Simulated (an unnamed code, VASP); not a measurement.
# Si7S16 (V_Si) in two plane-wave programs, part 2 of 2

One calculation is typed for both programs; each brings its own data sets. How far apart do they land? The cell is taken from a series of runs on this material, whose earlier steps may have relaxed, scaled, displaced or heated it; both programs get it as it stands.

VASP 6.6.1 and the unnamed code.

So far. Step 2 (VASP: single point, HSE06): The run ends at a pressure of 3.79 GPa, with forces up to 0.68 eV/Å.

In doubt: a hybrid run on one k-point, which bears on gaps, levels and energies.

## 3. The unnamed code: single point, HSE06

Level of this step: the unnamed code beside VASP: Kohn-Sham DFT, plane waves, HSE06 (unnamed code).

The unnamed code runs on its default PAW (the set named soft_2) files.

The same cell, functional, mesh and smearing now go to the unnamed code.

Contents of input.yaml:

```yaml
crystal:
  checkpoint: "../qm2.relax_smeared.run"
  host: checkpoint
total_charge: -2
basis:
  ecutwfc: 420
  xc_grid: 2
hamiltonian:
  xc: hse06
kpoints:
  mp_grid: { grid: [1, 1, 1] }
scf:
  occupations: { method: fermi_dirac, width: 0.01 }
  max_iter: 100
output:
  forces: true
  charged_corrections:
    epsilon: [2.53, 2.6, 4.04]
    static_epsilon: [2.64, 2.72, 6.35]
    defect_position: [0.4005, 0.400695, 0.599485]
  eigenvalues: true
  eigenstates: { localisation: true }
  populations: true
checkpoint:
  read: "../qm2.relax_smeared.run"
  write: "../qm2.hyb.run"
  compress: false
  write_wavefunctions: false
  write_every: 100000
```

Command:

```
$ dft run input.yaml --threads 4 --pin off --max-ram 9420MiB --backend cpu --events-out ev --progress --plain --runs-dir out
```

Numbers of over 12 decimals in the logs are rounded to 6 here.

The log of the run:

```text
Warning: checkpoint.read: hamiltonian.xc differs: saved pbesol, current hse06; the SCF iterates under this deck's functional from the saved state
crystal.checkpoint: the structure is that of <dir>, a `relax` run, at its step 18: its result, under pbesol at a charge of -2 e; 23 atoms read, 0 with a starting moment; this deck's functional is hse06; crystal.structure_sha256 for this input is
exact exchange: scf.exx.singularity resolves to wigner_seitz, which cuts the screened interaction at the faces of the exchange supercell's Wigner-Seitz cell, so that each pair interacts once, at the shortest of its separations (the periodic images that this leaves out come, for a point-like exchange hole, to about 0.033 eV on a filled level). The cut falls within the interaction's reach, and what an exchange supercel [...]
Engine: dft, aarch64-unknown-linux-gnu
Pseudopotentials: kind: paw
Pseudopotential: Si, paw, valence charge 4, recommended cutoff 420 eV (normal), Si.paw
Pseudopotential: S, paw, valence charge 6, recommended cutoff 420 eV (normal), S.paw
Functional definition: HSE06
  parameter a = 0.25
  parameter omega = 0.11/bohr
  exchange = pbe_x - a*pbe_x_sr(omega) + a*exact_x_sr(omega)
  correlation = pbe_c
Crystal: 23 atoms, lattice volume = 626.618 Å³
Basis set: ecut = 420 eV, 12263 PW (Γ), exchange–correlation on 150×120×150 points (8 copies of the dense FFT grid, shifted against one another)
Bands: 86, of which v1, the nominal top of the filled ones, is band 63 counted from 1 (62 counted from 0)
Symmetry: 1 space group operations
Space group: P1 (ITA 1), of the structure as read, at distance tolerance 8.6e-5 Å
k-points: 1
Non-local potential: Si, projectors of the file, l = 0: 2, l = 1: 2, l = 2: 2
Non-local potential: S, projectors of the file, l = 0: 2, l = 1: 2, l = 2: 2
PAW form: soft (Blöchl's): semilocal exchange-correlation on the pseudo side does not see the compensation charge
PAW frozen core: Si, regenerated for the run's functional, and the local potential with it (the file was generated under x = pbe(κ = 0.804, μ = 0.219515), c = pbe(β = 0.066725))
PAW frozen core: S, regenerated for the run's functional, and the local potential with it (the file was generated under x = pbe(κ = 0.804, μ = 0.219515), c = pbe(β = 0.066725))
PAW one-centre angular grid: Si, 110 points (default); XC on 64 Gauss nodes
PAW one-centre angular grid: S, 110 points (default); XC on 64 Gauss nodes
Initial density: read from a saved state, or passed on in memory by an earlier SCF of this step, an earlier step, the calling program or the single point that the run made first
Initial wavefunctions: pseudopotential atomic-orbital guess
Functional: x = pbe(κ = 0.804, μ = 0.219515), c = pbe(β = 0.066725), warm-up for x = pbe(κ = 0.804, μ = 0.219515) + 0.25 (exact − pbe) at short range (hse, ω = 0.207870 Å⁻¹), c = pbe(β = 0.066725); HSE06 as pw.x's `hse` composes it (authors' and Libxc's form: `xc: wpbeh`)
iter 1 solved again at ethr=6.82e-5 eV; its pass at ethr=1.00e-1 eV (dr2=8.59e-2 eV) is discarded
SCF iter   1: F=—  HF=-18887.553387 eV  |F-HF|=—  |Δ(HF+E_count)|=         —  Δρ=2.32e-3  dr2=5.22e-2  ethr=6.82e-5  ⟨swp⟩=16.0  Hψ=710  notcnv=0
preconditioner: auto → none  [insulator: Δε(μ)=1.754 eV  Ē_g=9.878 eV  σ=0.010 eV  W_gap=1.00  n_scr=102 (ndim 8)  ℏωp=16.7 eV  f_vac=0.106  D(μ)=0.00/eV (n_scr^D=0)]
SCF iter   2: F=—  HF=-18887.544300 eV  |F-HF|=—  |Δ(HF+E_count)|=   9.09e-3  Δρ=9.81e-4  dr2=1.31e-2  ethr=4.15e-5  ⟨swp⟩=7.0  Hψ=259  notcnv=0
SCF iter   3: F=—  HF=-18887.541837 eV  |F-HF|=—  |Δ(HF+E_count)|=   2.46e-3  Δρ=5.55e-4  dr2=2.44e-3  ethr=1.04e-5  ⟨swp⟩=7.0  Hψ=261  notcnv=0
SCF iter   4: F=—  HF=-18887.541661 eV  |F-HF|=—  |Δ(HF+E_count)|=   1.76e-4  Δρ=2.60e-4  dr2=4.97e-4  ethr=1.93e-6  ⟨swp⟩=5.0  Hψ=181  notcnv=0
iter 5 solved again at ethr=3.23e-8 eV; its pass at ethr=3.94e-7 eV (dr2=4.07e-5 eV) is discarded
SCF iter   5: F=-18887.541626 eV  HF=-18887.541629 eV  |F-HF|=3.02e-6  |Δ(HF+E_count)|=   3.14e-5  Δρ=8.83e-5  dr2=4.07e-5  ethr=3.23e-8  ⟨swp⟩=3.0  Hψ=342  notcnv=0
SCF 1 stopped early in 5 iterations: F = -18887.541626 eV  dr2 = 4.07e-5
  greatest PAW one-centre occupation: 0.876 electrons in one spin orbital (limit 2), on the S atom at site 19 (counted from 0), in its partial waves of l = 0
Initial density: handed on by an earlier stage of this run
Initial wavefunctions: those handed on with the density
Functional: x = pbe(κ = 0.804, μ = 0.219515) + 0.25 (exact − pbe) at short range (hse, ω = 0.207870 Å⁻¹), c = pbe(β = 0.066725); HSE06 as pw.x's `hse` composes it (authors' and Libxc's form: `xc: wpbeh`)
Exchange kernel: α = 0.2500, screened, ω = 0.2079 Å⁻¹, Wigner–Seitz truncation, v(0) = 822.2010 eV·Å³, q-mesh 1×1×1, nearest image of the exchange supercell L = 8.15 Å, pair-density grid 40×27×40, without the augmentation charges, whose exchange is taken in its separable form (sized by the pseudopotential files, 50×50×72 at the most)
Frozen-core exchange: fock
SCF iter   1: F=—  HF=-18899.983782 eV  |F-HF|=—  |Δ(HF+E_count)|=         —  Δρ=3.70e-3  dr2=1.43e-1  ethr=3.23e-7  ⟨swp⟩=13.0  Hψ=570  notcnv=0
preconditioner: auto → none  [insulator: Δε(μ)=2.835 eV  Ē_g=11.480 eV  σ=0.010 eV  W_gap=1.00  n_scr=102 (ndim 8)  ℏωp=16.7 eV  f_vac=0.110  D(μ)=0.00/eV (n_scr^D=0)]
[...]
SCF 2 stopped early in 8 iterations: F = -18899.971224 eV  dr2 = 4.28e-6
  Residual-converged pass: ⟨swp⟩=5.0  Hψ=272  notcnv=0  max |occ|·‖R‖ = 6.2e-6 eV (tolerance 6.7e-6 eV)  dr2=4.07e-6  dr2_onsite=3.46e-8  max |Δocc| = 0.0e0
  greatest PAW one-centre occupation: 0.881 electrons in one spin orbital (limit 2), on the S atom at site 19 (counted from 0), in its partial waves of l = 0
hybrid outer 1: dexx = +4.593e-2 eV, tail = 2.03e-5 eV
Exchange kernel: α = 0.2500, screened, ω = 0.2079 Å⁻¹, Wigner–Seitz truncation, v(0) = 822.2010 eV·Å³, q-mesh 1×1×1, nearest image of the exchange supercell L = 8.15 Å, pair-density grid 40×27×40, without the augmentation charges, whose exchange is taken in its separable form (sized by the pseudopotential files, 50×50×72 at the most)
Frozen-core exchange: fock
SCF iter   1: F=—  HF=-18899.971109 eV  |F-HF|=—  |Δ(HF+E_count)|=         —  Δρ=1.72e-5  dr2=2.39e-6  ethr=8.06e-8  ⟨swp⟩=9.0  Hψ=249  notcnv=0
preconditioner: auto → none  [insulator: Δε(μ)=2.666 eV  Ē_g=11.466 eV  σ=0.010 eV  W_gap=1.00  n_scr=102 (ndim 8)  ℏωp=16.7 eV  f_vac=0.114  D(μ)=0.00/eV (n_scr^D=0)]
SCF iter   2: F=—  HF=-18899.971109 eV  |F-HF|=—  |Δ(HF+E_count)|=   5.61e-7  Δρ=5.73e-6  dr2=1.44e-7  ethr=1.78e-9  ⟨swp⟩=3.0  Hψ=177  notcnv=0
SCF iter   3: F=—  HF=-18899.971109 eV  |F-HF|=—  |Δ(HF+E_count)|=   5.20e-7  Δρ=3.37e-6  dr2=9.83e-8  ethr=7.21e-11  ⟨swp⟩=6.0  Hψ=269  notcnv=0  defer=3
SCF iter   4: F=-18899.971109 eV  HF=-18899.971109 eV  |F-HF|=7.25e-9  |Δ(HF+E_count)|=   2.04e-8  Δρ=6.95e-7  dr2=1.02e-8  ethr=7.21e-11  ⟨swp⟩=3.0  Hψ=185  notcnv=0
SCF 3 converged in 4 iterations: F = -18899.971109 eV  dr2 = 1.02e-8
  Residual-converged pass: ⟨swp⟩=3.0  Hψ=212  notcnv=0  max |occ|·‖R‖ = 1.4e-6 eV (tolerance 1.5e-6 eV)  dr2=1.06e-8  dr2_onsite=9.97e-11  max |Δocc| = 0.0e0
hybrid outer 2: dexx = +6.431e-7 eV, tail = 2.23e-8 eV, Δε = 6.11e-4 eV (about 2.26e-5 eV left of the loop's levels), ΔF = 4.59e-3 eV/Å (tail 5.56e-4)
hybrid SCF converged: 2 outer / 12 inner (+5 warm-up), last move |dexx| = 6.43e-7 eV, tail = 2.23e-8 eV
Stability not checked: this state was not tested for a lower state beside it, because the functional holds exact exchange (a hybrid, or Hartree-Fock), whose exchange loop this test does not read (fock_operator; see scf.lower_state_search)
Free energy (F): -18899.971109 eV
Frozen-core exchange: fock
Harris-Foulkes:  -18899.971109 eV  (|F-HF|=7.25e-9)
Internal energy: -18899.971109 eV  (E = F + TS)
E sigma→0 (E₀):  -18899.971109 eV
Fermi energy:    4.024886 eV
--- Per-component energies (eV) ---
  E_band       = -545.859835
  E_kinetic    = 2030.145194
  E_local      = -3924.110080  (includes V_loc(G=0)·N_el)
  E_nonlocal   = 628.393328
  E_hartree    = 1355.906985
  E_xc         = -1579.233303
  E_vxc        = -1412.359498  (∫ρ·V_xc dr)
  E_exx        = -225.152717  (= α·E_x^exact, valence–valence)
  E_paw        = -13361.413374  (= ΣΔE_a)
  E_vpaw       = -129.439242  (= ΣTr[D̂ρ^β])
  E_aug_tail   = 0.000064  (compensation charges beyond the density's cutoff)
  E_ewald      = -3822.599815
  E_core_change = -1.907390  (= ΣΔE_core)
  E_smearing   = -0.000000  (= −TS)
  E_closure    = -0.000001  (closes the sum)
  E_deformation_potential = -17.443188  (in the stress; not in F)
  Σ components = -18899.971109   (vs F -18899.971109, Δ=0.00e0)
--- Forces (eV/Å), atoms counted from 1 ---
  atom   1  Si     0.01815859    -0.00593400     0.01327538
  atom   2  Si     0.01802443     0.01584681    -0.00807781
  atom   3  Si    -0.00255701     0.00634996    -0.10974107
  atom   4  Si    -0.00073655    -0.00326856     0.16630936
  atom   5  Si    -0.01043340     0.00872730     0.01846704
  atom   6  Si     0.01755299     0.08308636    -0.14399051
  atom   7  Si    -0.00411466    -0.00081046    -0.02485038
  atom   8  S      0.06041987     0.37294228     0.06366552
  atom   9  S      0.37130412     0.14990250     0.05102702
  atom  10  S     -0.02430304     0.23555828     0.13929337
  atom  11  S      0.40061940     0.21377646     0.04138020
  atom  12  S     -0.32505343    -0.08740476    -0.01133593
  atom  13  S     -0.05497708    -0.34004683     0.24028950
  atom  14  S     -0.36663127    -0.15972097     0.06912538
  atom  15  S     -0.07049407    -0.39869880     0.04661849
  atom  16  S      0.18193299    -0.35641545    -0.03466330
  atom  17  S      0.43786414    -0.10365722    -0.28848826
  atom  18  S      0.12605045    -0.30501851    -0.02824387
  atom  19  S      0.32260412    -0.10828892     0.04999990
  atom  20  S     -0.44873510    -0.03839575    -0.32379760
  atom  21  S     -0.12100577     0.40613120     0.02980615
  atom  22  S     -0.28355614    -0.01589099     0.04458515
  atom  23  S     -0.24196661     0.43138046    -0.00098322
  max |Σ_I F_I| component: 3.29e-4 eV/Å
--- Charged-cell corrections in eV (Makov–Payne, q = -2.000 e, ε = [2.530, 2.600, 4.040] of the electrons, [2.640, 2.720, 6.350] with the ions) ---
  F (periodic)     = -18899.971109  (uncorrected; the corrections below are reported, never added to it)
  E_corr1          = +3.147450  (monopole, q²α_M/2ε̄L, of the cell on which ε is isotropic)
  F Makov-Payne    = n/a  (the rows are of the electrons' constant alone; dft place-levels tells what screens the charge)
  no potential alignment in this run, which stands beside a crystal: run the host's input off dft write-host-input, and read the two finished runs by dft place-levels (neither reads a slab, a wire or a sheet, whose cell leaves a vacuum)
--- Band table (eV) ---
  k-point 0: bands = [... 59 lower, 2.0462, 2.1609, 2.5797, 2.6918, 5.3580, 5.5863, 5.6829, 5.7522, ... 19 higher]
--- Löwdin populations: 23 sites ---
  site symbol       q [e]
     0     Si      3.2175
     1     Si      3.2105
     2     Si      3.2216
     3     Si      3.2438
     4     Si      3.2053
     5     Si      3.2824
     6     Si      3.2690
     7      S      6.3322
     8      S      6.2786
     9      S      6.6796
    10      S      6.2417
    11      S      6.2888
    12      S      6.6515
    13      S      6.2577
    14      S      6.3212
    15      S      6.2421
    16      S      6.1349
    17      S      6.2815
    18      S      6.3990
    19      S      6.1069
    20      S      6.2443
    21      S      6.3871
    22      S      6.2263
  spilling = 0.018066 (of n_electrons = 126.000000)
```

It took 13 s on 4 threads of Arm Neoverse V2, shared host; peak memory 0.82 GiB.

## 4. Side by side

Known differences besides the potentials themselves: exact exchange at q = 0 is treated differently, which shows on coarse meshes; VASP keeps PBE cores, the unnamed code makes them for the functional; the cutoff is 420 eV in the unnamed code and 400 eV in VASP (PREC = Accurate, projectors in real space); VASP takes a coarser grid for exact exchange (PRECFOCK = Fast). Total energies have different zeros and are not compared.

The two programs side by side:

```tsv
quantity	unnamed code	VASP	difference
gap on the k mesh (eV)	2.666	2.696	-0.030
```

Forces on 8 of the 23 atoms, those with the largest forces and the largest differences (eV/Å; atoms numbered as in POSCAR):

```tsv
atom	unnamed code x, y, z	VASP x, y, z
S11	0.401, 0.214, 0.041	0.456, 0.243, 0.031
S13	-0.055, -0.340, 0.240	-0.066, -0.391, 0.268
S15	-0.070, -0.399, 0.047	-0.089, -0.472, 0.055
S16	0.182, -0.356, -0.035	0.207, -0.429, -0.031
S17	0.438, -0.104, -0.288	0.561, -0.124, -0.329
S20	-0.449, -0.038, -0.324	-0.572, -0.022, -0.366
S21	-0.121, 0.406, 0.030	-0.149, 0.474, 0.029
S23	-0.242, 0.431, -0.001	-0.273, 0.501, -0.002
```

The forces differ by 38 meV/Å r.m.s., which is 16.0 % of the r.m.s. force of 0.237 eV/Å (both taken over all components). A gap on the mesh is an upper bound, since the band edges may lie between its points. The cell carries a charge of -2 e against a uniform background, so its pressure also hangs on how the neutralising background is counted, and in a defect's cell a gap may be the spacing between its levels.

## 5. Outcome

```yaml
r_m_s_force_difference_single_point_hse06: 16 % of the r.m.s. force
```

What this shows: The r.m.s. force difference is 16 % of the r.m.s. force (single point, HSE06), beyond the 3 % picked in this series as the mark of a large difference. What causes the difference of the single point, HSE06 pair stays open here. How closely two codes agree says nothing of how well the functional describes the real material.

[Lines on the potential files, build, host, timing and source positions are cut from VASP's logs without a mark.]

[Logs are printed without paths, hosts, clocks, repeated set-up lines and the standing remarks that a program may print on its own settings, such as how far it seeks lower states.]

[Hosts, paths, dates, database ids (printed as entryN), source tags and the programs' standing remarks are cut or masked in the printed files.]

[VASP runs that did not converge can be left out without a line of their own.]
